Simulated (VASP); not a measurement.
# NbRh (P4/mmm) in VASP: relaxation of cell and atoms with r2SCAN

Aim: the relaxation of cell and atoms of NbRh with r2SCAN.

Program: VASP 6.6.1. These are calculated values, not measurements. Logs are shortened: lines on timing, memory, paths and dates and some standing lists are left out, and cuts for length are marked.

**1. The cell of the first run**

The structure is tetragonal, space group P4/mmm (No. 123). The conventional cell has a = 2.842 Å, b = 2.842 Å, c = 3.809 Å, α = 90.00°, β = 90.00°, γ = 90.00°. Within 3.6 Å of Nb (site symmetry 4/mmm) lie 8 Rh at 2.77 Å and 4 Nb at 2.84 Å. Rh (site symmetry 4/mmm) has 8 Nb at 2.77 Å and 4 Rh at 2.84 Å within 3.6 Å.

**2. Relaxation of cell and atoms, r2SCAN**

Contents of POSCAR:

```
NbRh
1.0
    2.8420000000      0.0000000000      0.0000000000
    0.0000000000      2.8420000000      0.0000000000
    0.0000000000      0.0000000000      3.8090000000
Nb Rh
1 1
Direct
    0.0000000000      0.0000000000      0.0000000000
    0.5000000000      0.5000000000      0.5000000000
```

Contents of INCAR.step1:

```
PREC     = Accurate       # precision mode
ENCUT    = 600            # plane-wave cutoff, eV
ISMEAR   = -1             # smearing method
SIGMA    = 0.05           # smearing width, eV
LREAL    = F              # projectors in reciprocal space
LASPH    = T              # aspherical terms in the spheres
NELM     = 60             # most SCF steps
GGA      = PE             # functional
ALGO     = Normal         # electronic algorithm
EDIFF    = 1E-4           # SCF threshold, eV
LWAVE    = T              # write WAVECAR
LCHARG   = F              # write CHGCAR
```

Contents of INCAR.step2:

```
PREC     = Accurate       # precision mode
ENCUT    = 600            # plane-wave cutoff, eV
EDIFF    = 1E-6           # SCF threshold, eV
ISMEAR   = -1             # smearing method
SIGMA    = 0.05           # smearing width, eV
LREAL    = F              # projectors in reciprocal space
LASPH    = T              # aspherical terms in the spheres
NELM     = 60             # most SCF steps
ALGO     = Normal         # electronic algorithm
ISIF     = 3              # what is computed and relaxed
LWAVE    = F              # write WAVECAR
LCHARG   = F              # write CHGCAR
METAGGA  = R2SCAN         # meta-GGA
LMIXTAU  = T            
IBRION   = 2              # ionic algorithm
NSW      = 100            # ionic steps
EDIFFG   = -0.002         # ionic threshold
ISTART   = 1
```

Contents of KPOINTS:

```
regular mesh
0
Gamma
  14 14 10
```

Potentials or basis: VASP PAW PBE potentials, release 64 (Nb_sv, Rh_pv).

Run with:

```console
> cat potpaw_PBE.64/Nb_sv/POTCAR potpaw_PBE.64/Rh_pv/POTCAR > POTCAR
> cp INCAR.step1 INCAR
> mpirun -np 1 vasp_std > vasp.out
> cp INCAR.step2 INCAR
> mpirun -np 1 vasp_std > vasp.out
```

OUTCAR:

```text
PREC = Accurate
   ENCUT = 600
   EDIFF = 1E-6
   ISMEAR = -1
   LREAL = F
   LASPH = T
   NELM = 60
   ISIF = 3
   METAGGA = R2SCAN
   IBRION = 2
   NSW = 100
   EDIFFG = -0.002
   ISTART = 1

 ion  position               nearest neighbor table
   1  0.000  0.000  0.000-   2 2.77   2 2.77   2 2.77   2 2.77   2 2.77   2 2.77   2 2.77   2 2.77

   2  0.500  0.500  0.500-   1 2.77   1 2.77   1 2.77   1 2.77   1 2.77   1 2.77   1 2.77   1 2.77

  LATTYP: Found a simple tetragonal cell.
 ALAT       =     2.8420000000
 C/A-ratio  =     1.3402533427

  Lattice vectors:

 A1 = (   2.8420000000,   0.0000000000,   0.0000000000)
 A2 = (   0.0000000000,   2.8420000000,   0.0000000000)
 A3 = (   0.0000000000,   0.0000000000,   3.8090000000)

Analysis of symmetry for initial positions (statically):
=====================================================================
 Subroutine PRICEL returns:
 Original cell was already a primitive cell.

 Routine SETGRP: Setting up the symmetry group for a
 simple tetragonal supercell.

 Subroutine GETGRP returns: Found 16 space group operations
 (whereof 16 operations were pure point group operations)
 out of a pool of 16 trial point group operations.

The static configuration has the point symmetry D_4h.

Analysis of symmetry for dynamics (positions and initial velocities):
=====================================================================
 Subroutine PRICEL returns:
 Original cell was already a primitive cell.

 Routine SETGRP: Setting up the symmetry group for a
 simple tetragonal supercell.

 Subroutine GETGRP returns: Found 16 space group operations
 (whereof 16 operations were pure point group operations)
 out of a pool of 16 trial point group operations.

The dynamic configuration has the point symmetry D_4h.

 Subroutine INISYM returns: Found 16 space group operations
 (whereof 16 operations are pure point group operations),
 and found     1 'primitive' translations

----------------------------------------------------------------------------------------

                                     Primitive cell

  volume of cell :      30.7652

  direct lattice vectors                    reciprocal lattice vectors
     2.842000000  0.000000000  0.000000000     0.351864884  0.000000000  0.000000000
     0.000000000  2.842000000  0.000000000     0.000000000  0.351864884  0.000000000
     0.000000000  0.000000000  3.809000000     0.000000000  0.000000000  0.262536099

  length of vectors
     2.842000000  2.842000000  3.809000000     0.351864884  0.351864884  0.262536099

  position of ions in fractional coordinates (direct lattice)
     0.000000000  0.000000000  0.000000000
     0.500000000  0.500000000  0.500000000

  ion indices of the primitive-cell ions
   primitive index   ion index
                 1           1
                 2           2

----------------------------------------------------------------------------------------

 KPOINTS: regular mesh

Automatic generation of k-mesh.
 Grid dimensions read from file:
 generate k-points for:   14   14   10

 Generating k-lattice:

  Cartesian coordinates                     Fractional coordinates (reciprocal lattice)
     0.025133206  0.000000000  0.000000000     0.071428571  0.000000000  0.000000000
     0.000000000  0.025133206  0.000000000     0.000000000  0.071428571  0.000000000
     0.000000000  0.000000000  0.026253610     0.000000000  0.000000000  0.100000000

  Length of vectors
     0.025133206  0.025133206  0.026253610

  Shift w.r.t. Gamma in fractional coordinates (k-lattice)
     0.000000000  0.000000000  0.000000000

 Subroutine IBZKPT returns following result:
 ===========================================

 Found    216 irreducible k-points:

 Following reciprocal coordinates:
            Coordinates               Weight
  0.000000  0.000000  0.000000      1.000000
  0.071429  0.000000  0.000000      4.000000
  0.142857  0.000000  0.000000      4.000000
  0.214286  0.000000  0.000000      4.000000
  0.285714  0.000000  0.000000      4.000000
  0.357143  0.000000  0.000000      4.000000
[... 16 lines left out ...]
  0.285714  0.214286  0.000000      8.000000
  0.357143  0.214286  0.000000      8.000000
 [... further k-points ...]
   k-points           NKPTS =    216   k-points in BZ     NKDIM =    216   number of bands    NBANDS=     18
   number of dos      NEDOS =    301   number of ions     NIONS =      2
   total plane-waves  NPLWV =  17280
   dimension x,y,z NGX =    24 NGY =   24 NGZ =   30
   dimension x,y,z NGXF=    48 NGYF=   48 NGZF=   60
   ions per type =               1   1
   NGX,Y,Z   is equivalent  to a cutoff of  14.04, 14.04, 13.09 a.u.
   NGXF,Y,Z  is equivalent  to a cutoff of  28.08, 28.08, 26.19 a.u.
 SYSTEM =  unknown system
   PREC   = accura    normal or accurate (medium, high low for compatibility)
   ISTART =      1    job   : 0-new  1-cont  2-samecut
   ICHARG =      0    charge: 1-file 2-atom 10-const
   ISPIN  =      1    spin polarized calculation?
   LNONCOLLINEAR =      F non collinear calculations
   LSORBIT =      F    spin-orbit coupling
   LASPH  =      T    aspherical Exc in radial PAW
   ENCUT  =  600.0 eV  44.10 Ry    6.64 a.u.   5.68  5.68  7.61*2*pi/ulx,y,z
   NELM   =     60;   NELMIN=  2; NELMDL=  0     # of ELM steps
   EDIFF  = 0.1E-05   stopping-criterion for ELM
   LREAL  =      F    real-space projection
   EDIFFG = -.2E-02   stopping-criterion for IOM
   NSW    =    100    number of steps for IOM
   IBRION =      2    ionic relax: 0-MD 1-quasi-New 2-CG
   NFREE  =      1    steps in history (QN), initial steepest desc. (CG)
   ISIF   =      3    stress and relaxation
   ISYM   =      2    0-nonsym 1-usesym 2-fastsym
   POTIM  = 0.5000    time-step for ionic-motion
   TEBEG  =    0.0;   TEEND  =   0.0 temperature during run
   PSTRESS=    0.0 pullay stress
   NELECT =      28.0000    total number of electrons
   NUPDOWN=      -1.0000    fix difference up-down
   EMIN   =  10.00;   EMAX   =-10.00  energy-range for DOS
   EFERMI =   0.00;   METHOD = LEGACY
   ISMEAR =    -1;   SIGMA  =   0.05  broadening in eV -4-tet -1-fermi 0-gaus
   EFERMI_NEDOS =   21; number of points for ismear=-14 and -15
   IALGO  =     38    algorithm
   IMIX   =      4    mixing-type and parameters
     AMIX     =   0.40;   BMIX     =  1.00
     AMIX_MAG =   1.60;   BMIX_MAG =  1.00
  volume/ion in A,a.u.               =      15.38       103.81
  Fermi-wavevector in a.u.,A,eV,Ry     =   1.586504  2.998058 34.245789  2.516995
  Thomas-Fermi vector in A             =   2.685805
   LORBIT       =      0    0 simple, 1 ext, 2 COOP (PROOUT), +10 PAW based schemes
   METAGGA = R2SCAN    functional components
   LHFCALC =     F    Hartree Fock is set to
   AEXX    =    0.0000 exact exchange contribution
   IVDW    =     0    specifies the selected vdW correction
   LEPSILON=     F    determine dielectric tensor
   LRPA    =     F    only Hartree local field effects (RPA)
 conjugate gradient relaxation of ions
 non-spin polarized calculation
  energy-cutoff  :      600.00
  volume of cell :       30.77
 maximum number of plane-waves:      1046
 NGX is ok and might be reduce to    24
   NGX = 11   NGY = 11   NGZ = 15

--------------------------------------- Ionic step        1  -------------------------------------------

 number of electron      27.9999996 magnetization

 Free energy of the ion-electron system (eV)
  ---------------------------------------------------
  ext. energy  EPLUGINS =         0.00000000
  ---------------------------------------------------
  free energy    TOTEN  =       -49.88911649 eV

  energy without entropy =      -49.87690960  energy(sigma->0) =      -49.88301305

------------------------ aborting loop because EDIFF is reached ----------------------------------------

  FORCE on cell =-STRESS in cart. coord.  units (eV):
  Direction    XX          YY          ZZ          XY          YZ          ZX
  --------------------------------------------------------------------------------------
  -------------------------------------------------------------------------------------
  Total        0.7286992      0.7286992      1.0173271      0.0000000      0.0000000      0.0000000
  in kB       37.9489478     37.9489478     52.9800126      0.0000000      0.0000000      0.0000000
  external PRESSURE =      42.9593027 kB  Pullay stress =       0.0000000 kB
[... 89 lines left out ...]
  FREE ENERGIE OF THE ION-ELECTRON SYSTEM (eV)
  ---------------------------------------------------
  free  energy   TOTEN  =       -49.8964583789 eV

  energy  without entropy=      -49.8842067178  energy(sigma->0) =      -49.89033255

[... ionic steps 4 to 22 ...]

--------------------------------------- Ionic step       23  -------------------------------------------

 number of electron      28.0000002 magnetization

------------------------ aborting loop because EDIFF is reached ----------------------------------------

  FORCE on cell =-STRESS in cart. coord.  units (eV):
  Direction    XX          YY          ZZ          XY          YZ          ZX
  --------------------------------------------------------------------------------------
  -------------------------------------------------------------------------------------
  Total       -0.0023352     -0.0023352     -0.0058008      0.0000000      0.0000000      0.0000000
  in kB       -0.1195433     -0.1195433     -0.2969550      0.0000000      0.0000000      0.0000000
  external PRESSURE =      -0.1786806 kB  Pullay stress =       0.0000000 kB
[... 57 lines left out ...]
  energy  without entropy=      -49.8843774862  energy(sigma->0) =      -49.89051548

--------------------------------------- Ionic step       25  -------------------------------------------

 number of electron      28.0000002 magnetization

 Free energy of the ion-electron system (eV)
  ---------------------------------------------------
  ext. energy  EPLUGINS =         0.00000000
  ---------------------------------------------------
  free energy    TOTEN  =       -49.89665332 eV

  energy without entropy =      -49.88437772  energy(sigma->0) =      -49.89051552

 E-fermi :  11.7852     XC(G=0): -14.4299

 val. band max:       11.7822278267   @ k =   0.5000   0.0000   0.3000
 cond. band min:      11.7859755458   @ k =   0.4286   0.1429   0.0000
 fundamental gap:      0.0037477191
 Fermi energy:        11.7851529502

 k-point     1 :       0.0000    0.0000    0.0000
  band No.  band energies     occupation
      1     -44.9899      2.00000
      2     -36.1055      2.00000
      3     -35.8877      2.00000
      4     -35.8877      2.00000
      5     -20.3401      2.00000
      6     -19.7857      2.00000
[... 10 lines left out ...]
     17      16.0168      0.00000
     18      16.2561      0.00000
[... 466 lines left out ...]
      2     -36.0703      2.00000
      3     -36.0678      2.00000
      4     -35.9620      2.00000
      5     -20.5725      2.00000
      6     -20.2291      2.00000
[... 10 lines left out ...]
     17      14.5710      0.00000
     18      15.3470      0.00000

 [... further k-points ...]
[... 5 lines left out ...]
  --------------------------------------------------------------------------------------
  -------------------------------------------------------------------------------------
  Total        0.0004497      0.0004497      0.0039086      0.0000000      0.0000000      0.0000000
  in kB        0.0230239      0.0230239      0.2001051      0.0000000      0.0000000      0.0000000
  external PRESSURE =       0.0820510 kB  Pullay stress =       0.0000000 kB
[... 17 lines left out ...]
  FREE ENERGIE OF THE ION-ELECTRON SYSTEM (eV)
  ---------------------------------------------------
  free  energy   TOTEN  =       -49.8966533152 eV

  energy  without entropy=      -49.8843777153  energy(sigma->0) =      -49.89051552

 reached required accuracy - stopping structural energy minimisation
```

Run time: 53 min. Hardware: 1 thread of Intel Xeon Platinum 8488C (Sapphire Rapids), shared host; peak memory 0.29 GiB.

What came out:

| Quantity | Value |
| --- | --- |
| Free energy | -49.8967 eV |
| Relaxed volume | 15.65 Å³/atom |
| Relaxed cell | a = 2.853 Å, b = 2.853 Å, c = 3.846 Å, α = 90.00°, β = 90.00°, γ = 90.00° |
| Space group after relaxing (to 0.1 Å) | P4/mmm (No. 123) |
| Energy gained by relaxing | 3.8 meV/atom |
| Ionic steps | 25 |
| Pressure after relaxing | 0.0 GPa |
| Band gap on the k mesh | zero (bands 14 and 15 overlap by 4.81 eV) |

Step by step:
```tsv
step	energy change (eV)	largest force (eV/Å)	pressure (GPa)	volume (Å³)
1	0.0000	0.0000	4.30	30.77
2	0.0321	0.0000	-9.06	32.64
3	-0.0073	0.0000	-0.08	31.32
4	-0.0073	0.0000	-0.02	31.31
5	-0.0075	0.0000	0.03	31.29
6	-0.0075	0.0000	0.04	31.29
7	-0.0075	0.0000	0.01	31.29
8	-0.0075	0.0000	0.04	31.29
9	-0.0075	0.0000	0.05	31.29
10	-0.0075	0.0000	-0.11	31.31
11	-0.0075	0.0000	-0.02	31.30
12	-0.0075	0.0000	-0.02	31.30
13	-0.0075	0.0000	0.01	31.29
14	-0.0075	0.0000	0.04	31.30
15	-0.0075	0.0000	0.03	31.30
16	-0.0075	0.0000	-0.03	31.30
17	-0.0075	0.0000	0.01	31.30
18	-0.0075	0.0000	-0.06	31.30
19	-0.0075	0.0000	0.01	31.30
20	-0.0075	0.0000	0.07	31.30
21	-0.0075	0.0000	0.04	31.30
22	-0.0075	0.0000	0.00	31.30
23	-0.0075	0.0000	-0.02	31.30
24	-0.0075	0.0000	-0.02	31.30
25	-0.0075	0.0000	0.01	31.30
```

Final structure:
```xyz
2
Lattice="2.8526 0.0000 0.0000 0.0000 2.8526 0.0000 0.0000 0.0000 3.8459" Properties=species:S:1:pos:R:3 pbc="T T T"
Nb    0.0000    0.0000    0.0000
Rh    1.4263    1.4263    1.9229
```

Caveat: the PAW data sets were made with another functional, which shifts forces and pressure a little. Zero-point motion and thermal expansion aren't in these numbers.
